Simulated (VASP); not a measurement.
# A VASP study of YSi (r2SCAN + rVV10): structure first, properties next

What structure and properties does r2SCAN + rVV10 give YSi, and how near are they to the measured ones? The steps: full relaxation (r2SCAN + rVV10), single point with fields (r2SCAN + rVV10), bands along the symmetry lines (r2SCAN + rVV10), total and projected DOS (r2SCAN + rVV10), bands along the symmetry lines (r2SCAN + rVV10 + SOC), field gradients at the nuclei (r2SCAN + rVV10), independent-particle dielectric function (r2SCAN + rVV10), a single point (r2SCAN + rVV10), changed input and relaxing the atoms (r2SCAN + rVV10), changed input. The start is a computed cell from the Materials Project.

Calculated with VASP 6.6.1; r2SCAN with rVV10; plane waves and PAW (Y_sv, Si), in the first sound run; inputs show where later runs differ.

The experiments to compare with:

“Fermi surface studies of a non-trivial topological compound YSi” (2021, arxiv:2102.04113) reports for YSi, orthorhombic Cmcm, by powder XRD, Rietveld (crushed Czochralski single crystal, 300 K): lattice constant a 4.26 Å; lattice constant b 10.53 Å; lattice constant c 3.83 Å.

This is a report of a sequence of runs, with most program output left out.

### Step 1. Starting point

Before any relaxation, the start is as follows. The structure is orthorhombic, space group Cmcm (No. 63). Conventional cell: a = 4.287 Å, b = 10.568 Å, c = 3.834 Å, α = 90.00°, β = 90.00°, γ = 90.00°. Y has 7 Si at 2.96 to 3.13 Å nearest. Si has 2 Si at 2.49 Å and 7 Y at 2.96 to 3.13 Å nearest. Farther neighbours are not listed.

As a file:

```cif
data_structure
_symmetry_space_group_name_H-M 'Cmcm'
_symmetry_Int_Tables_number 63
_cell_length_a 4.2866
_cell_length_b 10.5675
_cell_length_c 3.8337
_cell_angle_alpha 90.000
_cell_angle_beta 90.000
_cell_angle_gamma 90.000
_cell_volume 173.66
loop_
_atom_site_label
_atom_site_type_symbol
_atom_site_symmetry_multiplicity
_atom_site_Wyckoff_symbol
_atom_site_fract_x
_atom_site_fract_y
_atom_site_fract_z
_atom_site_occupancy
Y1 Y 4 c 0.50000 0.35937 0.75000 1
Si1 Si 4 c 0.50000 0.07552 0.75000 1
```

### Step 2. Full relaxation (r2SCAN + rVV10)

Properties are meant for the cell that this level of theory prefers, so cell and atoms are relaxed first (ISIF = 3) until forces and stress are small; EDIFFG sets the threshold. r2SCAN adds the kinetic-energy density, costs more than a GGA and is run with LASPH. LUSE_VDW switches on a nonlocal correlation term for dispersion.

File INCAR:

```
SYSTEM = YSi
PREC = Accurate
ENCUT = 400
EDIFF = 1E-06
NELM = 100
ISMEAR = 0
SIGMA = 0.05
LREAL = .FALSE.
ALGO = Normal
METAGGA = R2SCAN
LUSE_VDW = .TRUE.
IVDW_NL = 2
BPARAM = 11.95
CPARAM = 0.0093
LASPH = .TRUE.
NBANDS = 21
LORBIT = 11
LWAVE = .FALSE.
LCHARG = .FALSE.
KPAR = 4
IBRION = 2
NSW = 60
ISIF = 3
EDIFFG = -0.01
```

File POSCAR:

```
YSi
1.0
    2.1432990152     -5.2837738283      0.0000000000
    2.1432990152      5.2837738283      0.0000000000
    0.0000000000      0.0000000000      3.8336549400
Y Si
2 2
Direct
    0.1406278200      0.8593721800      0.2500000000
    0.8593721800      0.1406278200      0.7500000000
    0.4244761200      0.5755238800      0.2500000000
    0.5755238800      0.4244761200      0.7500000000
```

File KPOINTS:

```
Automatic mesh
0
Gamma
6 6 6
0 0 0
```

The projector-augmented-wave data sets are Y_sv and Si (PBE family, release 64).

Run with:

```sh
$ mpirun -np 4 vasp_std
```

The job ended after 12 min (4 MPI ranks of AMD EPYC 7R43, shared host; peak memory 1.6 GiB).

The k-mesh is coarse for a metal. The PAW data sets were made with PBE, which is usual practice but a small mismatch for other functionals. The run keeps the 8 symmetry operations of its start, so it cannot find a distortion of lower symmetry.

Relaxation path:

| step | energy less that of the first step (eV) | largest force (eV/Å) | pressure (GPa) | volume (Å³) |
| --- | --- | --- | --- | --- |
| 1 | 0.0000 | 0.0569 | -0.53 | 86.83 |
| 2 | -0.0027 | 0.0161 | 0.47 | 85.93 |
| 3 | -0.0029 | 0.0197 | 0.23 | 86.13 |
| 4 | -0.0034 | 0.0108 | -0.04 | 86.38 |
| 5 | -0.0034 | 0.0105 | -0.02 | 86.36 |
| 6 | -0.0034 | 0.0035 | 0.00 | 86.35 |

| conventional cell, symmetrised | before | after | change |
| --- | --- | --- | --- |
| a (Å) | 4.287 | 4.260 | -0.6 % |
| b (Å) | 10.568 | 10.523 | -0.4 % |
| c (Å) | 3.834 | 3.852 | +0.5 % |
| volume (Å³/atom) | 21.71 | 21.59 | -0.5 % |

The relaxed structure:

```
Y Si
1.0
     2.13008   -5.26162    0.00000
     2.13008    5.26162    0.00000
     0.00000    0.00000    3.85245
Y Si
2 2
Direct
  0.14027 0.85973 0.25000
  0.85973 0.14027 0.75000
  0.42447 0.57553 0.25000
  0.57553 0.42447 0.75000
```

This step gave:

```yaml
electrons: 30
bands: 21
irreducible_k_points: 52
symmetry_operations: 8
free_energy_toten: -61.2193 eV
energy_at_zero_smearing: -61.2167 eV
fermi_energy: 5.627 eV
pressure: -0.001640 GPa
metallic: yes
scf_cycles_over_all_ionic_steps: 45
```

It ends with a largest force of 0.004 eV/Å and a pressure of 0.00 GPa.

### Step 3. Single point with fields (r2SCAN + rVV10)

The relaxed cell gets a fresh self-consistent run, on a basis set for its own volume, to fix the density and to check the remaining stress.

INCAR: that of step 2 with these lines changed.

```diff
@@ -18,7 +18,5 @@
 LWAVE = .FALSE.
-LCHARG = .FALSE.
-KPAR = 4
-IBRION = 2
-NSW = 60
-ISIF = 3
-EDIFFG = -0.01
+LCHARG = .TRUE.
+ISIF = 2
+LELF = .TRUE.
+LVHAR = .TRUE.
```

File POSCAR:

```
YSi
1.0
    2.1300801255     -5.2616154200      0.0000000000
    2.1300801255      5.2616154200      0.0000000000
    0.0000000000      0.0000000000      3.8524515209
Y Si
2 2
Direct
    0.1402724738      0.8597275262      0.2500000000
    0.8597275262      0.1402724738      0.7500000000
    0.4244722322      0.5755277678      0.2500000000
    0.5755277678      0.4244722322      0.7500000000
```

KPOINTS is that of step 2.

Run with:

```sh
$ mpirun -np 4 vasp_std
```

Run time: 2.6 min. Hardware: 4 MPI ranks; peak memory 0.74 GiB; 11 min of CPU time.

This step gave:

```
SCF cycles          : 14
bands               : 24
free energy (TOTEN) : -61.2192 eV
pressure            : -0.007380 GPa
```

Valence electrons inside each PAW sphere by angular momentum. Sphere charges, by row:

| atom | s (e) | p (e) | d (e) | f (e) | tot (e) |
| --- | --- | --- | --- | --- | --- |
| Y1 | 2.172 | 6.38 | 1.023 | 0.028 | 9.603 |
| Y2 | 2.172 | 6.38 | 1.023 | 0.028 | 9.603 |
| Si3 | 0.755 | 0.933 | 0 | 0 | 1.688 |
| Si4 | 0.755 | 0.933 | 0 | 0 | 1.688 |

Electrostatic potential energy in the bc plane of the conventional cell at fractional x = 0.000, with atoms of Y and Si within 0.2 Å of it. With pseudopotentials it is smooth inside the atoms' cores, unlike the true potential.

Ten even steps from '0' (-78 eV) to '9' (3 eV), each cell a mean:
```
999989999999999865689998777789
999999999999999610169988766778
999999999999998500058987766778
999999999999999731379998776789
999888999999999887899998877889
988777899997557899999999988999
987666789983003899999999999999
987666789972002899999999999999
987767789985225899999999999999
998777899998778999999999888899
```
Columns run along b (10.5 Å; values clipped at the 3rd and 97th percentile), rows up along c (3.9 Å), edges of the conventional cell, whose origin can differ from the input's. Atoms in or near the plane, at fractional coordinates: Y at (0.86, 0.75), Y at (0.14, 0.25), Si at (0.58, 0.75), Si at (0.42, 0.25).

ELF in the bc plane of the conventional cell at fractional x = 0.000, with atoms of Y and Si within 0.2 Å of it. It is the smooth field of the valence electrons, not physical close to the nuclei.

Values, 6 rows by 16 columns, each cell a mean:
```
0.16 0.16 0.13 0.17 0.44 0.55 0.51 0.64 0.63 0.48 0.76 0.46 0.34 0.66 0.62 0.22
0.24 0.31 0.20 0.31 0.50 0.42 0.31 0.49 0.35 0.20 0.72 0.45 0.45 0.66 0.67 0.34
0.13 0.16 0.21 0.15 0.40 0.62 0.59 0.69 0.71 0.59 0.76 0.47 0.27 0.59 0.53 0.17
0.14 0.55 0.66 0.46 0.32 0.77 0.54 0.56 0.67 0.53 0.54 0.50 0.22 0.13 0.15 0.18
0.21 0.66 0.65 0.57 0.31 0.76 0.32 0.25 0.52 0.33 0.37 0.51 0.37 0.20 0.28 0.30
0.12 0.45 0.60 0.37 0.33 0.75 0.62 0.66 0.72 0.60 0.62 0.49 0.17 0.19 0.18 0.14
```
Columns run along b (10.5 Å), rows up along c (3.9 Å), edges of the conventional cell, whose origin can differ from the input's. Atoms in or near the plane, at fractional coordinates: Y at (0.86, 0.75), Y at (0.14, 0.25), Si at (0.58, 0.75), Si at (0.42, 0.25).

Valence density in the bc plane of the conventional cell at fractional x = 0.000, with atoms of Y and Si within 0.2 Å of it. It is the smooth field of the valence electrons, not physical close to the nuclei.

Ten even steps from '0' (-0.1 e/Å³) to '9' (4.6 e/Å³), each cell a mean:
```
000000000000000110000000244210
000000000000000000010001588520
000000000000000000010002699620
000000000000000100010001466410
000010000000001110000000122100
001343100000011100000000000000
013786310010000000000000000000
014897310010000000000000000000
002565200000001000000000000000
001222000000011100000000001000
```
Columns run along b (10.5 Å), rows up along c (3.9 Å), edges of the conventional cell, whose origin can differ from the input's. Atoms in or near the plane, at fractional coordinates: Y at (0.86, 0.75), Y at (0.14, 0.25), Si at (0.58, 0.75), Si at (0.42, 0.25).

In this run the pressure is -0.01 GPa, small enough to go on.

### Step 4. Bands along the symmetry lines (r2SCAN + rVV10)

Levels along the symmetry lines show where the bands peak and cross; KPOINTS_OPT computes them in the converged potential.

INCAR: that of step 3 with these lines changed.

```diff
@@ -15,8 +15,6 @@
 LASPH = .TRUE.
-NBANDS = 21
+NBANDS = 29
 LORBIT = 11
 LWAVE = .FALSE.
-LCHARG = .TRUE.
-ISIF = 2
-LELF = .TRUE.
-LVHAR = .TRUE.
+LCHARG = .FALSE.
+KPAR = 4
```

POSCAR is that of step 3.

KPOINTS is that of step 3.

File KPOINTS_OPT:

```
Line mode
16
Line-mode
Reciprocal
  0.00000000   0.00000000   0.00000000 GAMMA
  0.29097262   0.29097262   0.00000000 X

  0.29097262   0.29097262   0.00000000 X
  0.00000000   0.50000000   0.00000000 S

  0.00000000   0.50000000   0.00000000 S
  0.00000000   0.50000000   0.50000000 R

  0.00000000   0.50000000   0.50000000 R
  0.29097262   0.29097262   0.50000000 A

  0.29097262   0.29097262   0.50000000 A
  0.00000000   0.00000000   0.50000000 Z

  0.00000000   0.00000000   0.50000000 Z
  0.00000000   0.00000000   0.00000000 GAMMA

  0.00000000   0.00000000   0.00000000 GAMMA
 -0.50000000   0.50000000   0.00000000 Y

 -0.50000000   0.50000000   0.00000000 Y
 -0.29097262   0.70902738   0.00000000 X1

 -0.29097262   0.70902738   0.00000000 X1
 -0.29097262   0.70902738   0.50000000 A1

 -0.29097262   0.70902738   0.50000000 A1
 -0.50000000   0.50000000   0.50000000 T

 -0.50000000   0.50000000   0.50000000 T
 -0.50000000   0.50000000   0.00000000 Y

  0.00000000   0.00000000   0.50000000 Z
 -0.50000000   0.50000000   0.50000000 T
```

Run with:

```sh
$ mpirun -np 4 vasp_std
```

Wall time 8.8 min (4 MPI ranks); peak memory 1.6 GiB; 35 min of CPU time.

This step gave:

- bands: 29
- pressure: -0.007819 GPa

The electronic bands at the labelled points (eV, zero at the Fermi level; # counts the bands kept):

| point | #4 | #5 | #6 | #7 | #8 | #9 | #10 | #11 |
| --- | --- | --- | --- | --- | --- | --- | --- | --- |
| Γ | -2.55 | -1.90 | -1.33 | 0.30 | 0.80 | 1.94 | 2.75 | 2.85 |
| 0.47 of the way | -2.25 | -1.88 | -1.82 | 0.37 | 1.08 | 1.36 | 1.70 | 2.49 |
| X | -2.60 | -2.28 | -1.99 | 0.67 | 0.75 | 1.28 | 1.80 | 2.27 |
| 0.47 of the way | -2.69 | -2.60 | -1.90 | 0.54 | 0.89 | 1.32 | 2.24 | 2.30 |
| S | -3.01 | -2.59 | -1.87 | 0.44 | 0.94 | 1.35 | 2.44 | 2.78 |
| 0.47 of the way | -3.24 | -2.68 | -2.05 | -0.41 | 0.44 | 2.44 | 3.00 | 3.16 |
| R | -3.37 | -2.46 | -2.46 | -0.44 | -0.44 | 3.42 | 3.42 | 3.92 |
| 0.47 of the way | -3.46 | -2.41 | -2.41 | -0.36 | -0.36 | 3.10 | 3.10 | 3.88 |
| A | -3.63 | -2.32 | -2.32 | -0.22 | -0.22 | 2.51 | 2.51 | 4.16 |
| 0.47 of the way | -3.13 | -2.47 | -2.47 | -0.62 | -0.62 | 2.81 | 2.81 | 4.26 |
| Z | -3.18 | -2.23 | -2.23 | -1.04 | -1.04 | 3.27 | 3.27 | 3.84 |
| 0.53 of the way | -2.58 | -2.57 | -0.79 | -0.44 | 0.13 | 1.55 | 2.29 | 2.91 |
| Γ | -2.55 | -1.90 | -1.33 | 0.30 | 0.80 | 1.94 | 2.75 | 2.85 |
| 0.47 of the way | -2.44 | -2.00 | -1.20 | -0.12 | 1.02 | 2.07 | 2.19 | 2.49 |
| Y | -2.12 | -2.11 | -1.10 | -0.72 | 1.59 | 1.93 | 2.05 | 2.45 |
| 0.47 of the way | -2.32 | -2.10 | -0.79 | -0.35 | 0.71 | 1.55 | 1.84 | 2.24 |
| X1 | -2.60 | -2.28 | -1.99 | 0.67 | 0.75 | 1.28 | 1.80 | 2.27 |
| 0.47 of the way | -3.65 | -2.24 | -1.95 | -0.31 | 0.45 | 1.68 | 2.91 | 3.30 |
| A1 | -3.63 | -2.32 | -2.32 | -0.22 | -0.22 | 2.51 | 2.51 | 4.16 |
| 0.53 of the way | -4.04 | -2.01 | -2.01 | 0.49 | 0.49 | 0.79 | 0.79 | 3.95 |
| T | -4.12 | -1.79 | -1.79 | 0.01 | 0.01 | 1.78 | 1.78 | 2.20 |
| 0.47 of the way | -2.36 | -2.15 | -0.86 | -0.64 | 1.08 | 1.08 | 1.74 | 2.38 |
| Y | -2.12 | -2.11 | -1.10 | -0.72 | 1.59 | 1.93 | 2.05 | 2.45 |
| jump to Z | -3.18 | -2.23 | -2.23 | -1.04 | -1.04 | 3.27 | 3.27 | 3.84 |
| 0.47 of the way | -3.63 | -2.05 | -2.05 | -0.64 | -0.64 | 2.69 | 2.69 | 3.10 |
| T | -4.12 | -1.79 | -1.79 | 0.01 | 0.01 | 1.78 | 1.78 | 2.20 |

Of the projections kept (Y, Si), the largest for each band there; the rest of the weight can lie on other orbitals:

| point | #4 | #5 | #6 | #7 | #8 | #9 | #10 | #11 |
| --- | --- | --- | --- | --- | --- | --- | --- | --- |
| Γ | Y 0.54 | Si 0.71 | Y 0.88 | Y 0.98 | Y 0.70 | Y 0.96 | Y 1.00 | Y 1.00 |
| X | Si 0.62 | Y 0.67 | Y 0.56 | Y 0.77 | Y 0.95 | Si 0.55 | Y 0.88 | Y 0.99 |
| S | Y 0.71 | Si 0.63 | Y 0.60 | Y 0.80 | Y 0.96 | Y 0.58 | Y 0.96 | Y 0.86 |
| R | Si 0.52 | Y 0.63 | Y 0.63 | Y 0.94 | Y 0.94 | Y 0.96 | Y 0.96 | Y 0.77 |
| A | Y 0.50 | Y 0.62 | Y 0.62 | Y 0.95 | Y 0.95 | Y 0.83 | Y 0.83 | Y 0.90 |
| Z | Si 0.55 | Y 0.63 | Y 0.63 | Y 0.85 | Y 0.85 | Y 0.82 | Y 0.82 | Y 1.00 |

There is no gap at this level.

Of the bands kept, 2 cross the Fermi level on this path.

### Step 5. Total and projected DOS (r2SCAN + rVV10)

A density of states needs more k-points than a total energy; ISMEAR = -5 takes tetrahedra, and LORBIT projects the states on the PAW spheres. The mesh is finer than in the run before.

INCAR: that of step 4 with these lines changed.

```diff
@@ -5,3 +5,3 @@
 NELM = 100
-ISMEAR = 0
+ISMEAR = -5
 SIGMA = 0.05
@@ -20 +20,2 @@
 KPAR = 4
+NEDOS = 2001
```

POSCAR is that of step 4.

File KPOINTS:

```
Automatic mesh
0
Gamma
8 8 9
0 0 0
```

Run with:

```sh
$ mpirun -np 4 vasp_std
```

The job ended after 6.5 min (4 MPI ranks; peak memory 1.8 GiB; 26 min of CPU time).

With tetrahedra the forces and stress of a metal are not exact derivatives of the energy.

This step gave:

```yaml
irreducible_k_points: 105
free_energy_toten: -61.2489 eV
fermi_energy: 5.657 eV
pressure: -0.06122 GPa
dos_at_the_fermi_level: 1.880 states/eV/cell
```

The density of states has structure finer than the step of the table below, so its rows give means over 1 eV, whole bins alone (the curve runs from -12.0 to 3.54 eV). Peaks (eV: height): total -3.4: 2.59, -2.2: 5.16, -0.6: 2.54, 3.1: 4.25; Y d -2.2: 0.839, 0.3: 0.987, 0.9: 1.06, 3.1: 2.00; Si p -4.1: 0.429, -3.4: 0.575, -2.2: 1.12; Y p -3.4: 0.227, -2.3: 0.580, -0.6: 0.247, 3.0: 0.222; Y s -6.6: 0.0479, -4.1: 0.167, -3.7: 0.110, 3.1: 0.150.

States under -12.0 eV and over 3.5 eV are left out. Table of density of states by energy, zero at the Fermi level; means over each step; values in states/eV/cell:

| energy (eV) | total | Y d | Si p | Y p | Y s | Si s |
| --- | --- | --- | --- | --- | --- | --- |
| -11 | 0.266 | 0.00216 | 0.00418 | 0.00837 | 0.0107 | 0.0973 |
| -10 | 1.07 | 0.0222 | 0.0263 | 0.0549 | 0.0200 | 0.400 |
| -9 | 0.662 | 0.0230 | 0.0271 | 0.0305 | 0.00878 | 0.239 |
| -8 | 0.425 | 0.0227 | 0.0220 | 0.0178 | 0.00308 | 0.151 |
| -7 | 0.814 | 0.0430 | 0.0362 | 0.0387 | 0.0197 | 0.273 |
| -6 | 0.761 | 0.0481 | 0.0363 | 0.0395 | 0.0222 | 0.238 |
| -5 | 0.266 | 0.0147 | 0.0473 | 0.0127 | 0.0274 | 0.00731 |
| -4 | 1.72 | 0.132 | 0.344 | 0.120 | 0.121 | 0.0365 |
| -3 | 2.42 | 0.293 | 0.537 | 0.210 | 0.0740 | 0.0338 |
| -2 | 2.94 | 0.535 | 0.591 | 0.325 | 0.0237 | 0.0167 |
| -1 | 1.55 | 0.508 | 0.123 | 0.123 | 0.0187 | 0.00723 |
| 0 | 2.11 | 0.844 | 0.120 | 0.133 | 0.0181 | 0.00813 |
| 1 | 1.60 | 0.684 | 0.0937 | 0.0677 | 0.0201 | 0.0301 |
| 2 | 2.43 | 1.10 | 0.143 | 0.109 | 0.0394 | 0.0475 |
| 3 | 3.58 | 1.68 | 0.164 | 0.180 | 0.115 | 0.119 |

The finer mesh and the other smearing move the Fermi level by +0.03 eV from the 6×6×6 run, a small shift, which tests the Fermi level alone. Of the states within 0.3 eV of the Fermi level, the largest shares in the PAW spheres are Y d 40 %, Y p 6 % and Si p 6 %. The rest lies in smaller channels or between the spheres.

### Step 6. Bands along the symmetry lines (r2SCAN + rVV10 + SOC)

This step: r2SCAN with rVV10, spin-orbit coupling; plane waves and PAW (Y_sv, Si) (VASP 6.6.1).

Levels along the symmetry lines show where the bands peak and cross; KPOINTS_OPT computes them in the converged potential. Spin-orbit coupling needs spinors and the noncollinear program, where each band holds one electron.

INCAR: that of step 5 with these lines changed.

```diff
@@ -5,3 +5,3 @@
 NELM = 100
-ISMEAR = -5
+ISMEAR = 0
 SIGMA = 0.05
@@ -15,3 +15,8 @@
 LASPH = .TRUE.
-NBANDS = 29
+LNONCOLLINEAR = .TRUE.
+MAGMOM = 0 0 0 0 0 0 0 0 0 0 0 0
+NBANDS = 42
+GGA_COMPAT = .FALSE.
+LSORBIT = .TRUE.
+LMAXMIX = 4
 LORBIT = 11
@@ -20,2 +25 @@
 KPAR = 4
-NEDOS = 2001
```

POSCAR is that of step 5.

File KPOINTS:

```
Automatic mesh
0
Gamma
5 5 5
0 0 0
```

KPOINTS_OPT is that of step 4.

Run with:

```sh
$ mpirun -np 4 vasp_ncl
```

Elapsed: 39 min, on 4 MPI ranks; peak memory 2.7 GiB.

This step gave:

```
SCF cycles              : 15
bands                   : 42
irreducible k-points    : 27
free energy (TOTEN)     : -61.3277 eV
energy at zero smearing : -61.3264 eV
Fermi energy            : 5.515 eV
pressure                : 0.06789 GPa
```

On-site spin-orbit energy by atom:

| atom | on-site spin-orbit energy (eV) |
| --- | --- |
| Y1 | -0.0943 |
| Y2 | -0.0943 |
| Si3 | -0.0004 |
| Si4 | -0.0004 |

The electronic bands at the labelled points (eV, zero at the Fermi level; # counts the bands kept):

| point | #11 | #12 | #13 | #14 | #15 | #16 | #17 | #18 |
| --- | --- | --- | --- | --- | --- | --- | --- | --- |
| Γ | -1.21 | -1.21 | 0.41 | 0.41 | 0.91 | 0.91 | 2.04 | 2.04 |
| 0.47 of the way | -1.70 | -1.70 | 0.48 | 0.48 | 1.19 | 1.19 | 1.47 | 1.47 |
| X | -1.88 | -1.88 | 0.78 | 0.78 | 0.86 | 0.86 | 1.40 | 1.40 |
| 0.47 of the way | -1.78 | -1.78 | 0.65 | 0.65 | 1.01 | 1.01 | 1.44 | 1.44 |
| S | -1.75 | -1.75 | 0.55 | 0.55 | 1.05 | 1.05 | 1.47 | 1.47 |
| 0.47 of the way | -1.93 | -1.93 | -0.30 | -0.30 | 0.55 | 0.55 | 2.56 | 2.56 |
| R | -2.34 | -2.34 | -0.33 | -0.33 | -0.33 | -0.33 | 3.53 | 3.53 |
| 0.47 of the way | -2.28 | -2.28 | -0.26 | -0.26 | -0.24 | -0.24 | 3.21 | 3.21 |
| A | -2.18 | -2.18 | -0.12 | -0.12 | -0.10 | -0.10 | 2.63 | 2.63 |
| 0.47 of the way | -2.35 | -2.35 | -0.53 | -0.53 | -0.49 | -0.49 | 2.92 | 2.92 |
| Z | -2.11 | -2.11 | -0.93 | -0.93 | -0.93 | -0.93 | 3.38 | 3.38 |
| 0.53 of the way | -0.68 | -0.68 | -0.33 | -0.33 | 0.24 | 0.24 | 1.67 | 1.67 |
| Γ | -1.21 | -1.21 | 0.41 | 0.41 | 0.91 | 0.91 | 2.04 | 2.04 |
| 0.47 of the way | -1.08 | -1.08 | 0.00 | 0.00 | 1.14 | 1.14 | 2.18 | 2.18 |
| Y | -0.98 | -0.98 | -0.60 | -0.60 | 1.70 | 1.70 | 2.04 | 2.04 |
| 0.47 of the way | -0.67 | -0.67 | -0.23 | -0.23 | 0.83 | 0.83 | 1.65 | 1.65 |
| X1 | -1.88 | -1.88 | 0.78 | 0.78 | 0.86 | 0.86 | 1.40 | 1.40 |
| 0.47 of the way | -1.83 | -1.83 | -0.20 | -0.20 | 0.56 | 0.56 | 1.79 | 1.79 |
| A1 | -2.18 | -2.18 | -0.12 | -0.12 | -0.10 | -0.10 | 2.63 | 2.63 |
| 0.53 of the way | -1.88 | -1.88 | 0.59 | 0.59 | 0.61 | 0.61 | 0.90 | 0.90 |
| T | -1.67 | -1.67 | 0.12 | 0.12 | 0.12 | 0.12 | 1.89 | 1.89 |
| 0.47 of the way | -0.75 | -0.75 | -0.53 | -0.53 | 1.17 | 1.17 | 1.21 | 1.21 |
| Y | -0.98 | -0.98 | -0.60 | -0.60 | 1.70 | 1.70 | 2.04 | 2.04 |
| jump to Z | -2.11 | -2.11 | -0.93 | -0.93 | -0.93 | -0.93 | 3.38 | 3.38 |
| 0.47 of the way | -1.94 | -1.94 | -0.53 | -0.53 | -0.53 | -0.53 | 2.80 | 2.80 |
| T | -1.67 | -1.67 | 0.12 | 0.12 | 0.12 | 0.12 | 1.89 | 1.89 |

Of the projections kept (Y, Si), the largest for each band there; the rest of the weight can lie on other orbitals:

| point | #11 | #12 | #13 | #14 | #15 | #16 | #17 | #18 |
| --- | --- | --- | --- | --- | --- | --- | --- | --- |
| Γ | Y 0.88 | Y 0.88 | Y 0.98 | Y 0.98 | Y 0.71 | Y 0.71 | Y 0.96 | Y 0.96 |
| X | Y 0.57 | Y 0.57 | Y 0.78 | Y 0.78 | Y 0.95 | Y 0.95 | Si 0.55 | Si 0.55 |
| S | Y 0.61 | Y 0.61 | Y 0.81 | Y 0.81 | Y 0.96 | Y 0.96 | Y 0.58 | Y 0.58 |
| R | Y 0.63 | Y 0.63 | Y 0.94 | Y 0.94 | Y 0.94 | Y 0.94 | Y 0.96 | Y 0.96 |
| A | Y 0.61 | Y 0.61 | Y 0.95 | Y 0.95 | Y 0.95 | Y 0.95 | Y 0.83 | Y 0.83 |
| Z | Y 0.63 | Y 0.63 | Y 0.85 | Y 0.85 | Y 0.85 | Y 0.85 | Y 0.83 | Y 0.82 |

There is no gap at this level.

Of the bands kept, 4 cross the Fermi level on this path (spinor bands, one electron each).

[end of part 1 of 2]

[Lines on the potential files, build, host, timing and source positions are cut from VASP's logs without a mark.]

[Logs are printed without paths, hosts, clocks, repeated set-up lines and the standing remarks that a program may print on its own settings, such as how far it seeks lower states.]

[Hosts, paths, dates, database ids (printed as entryN), source tags and the programs' standing remarks are cut or masked in the printed files.]

[A measured line is paired with the nearest computed mode of its activity, which favours agreement.]

[In band tables of VASP the shares of atoms and orbitals are scaled to a sum of 1 inside the atoms' spheres.]
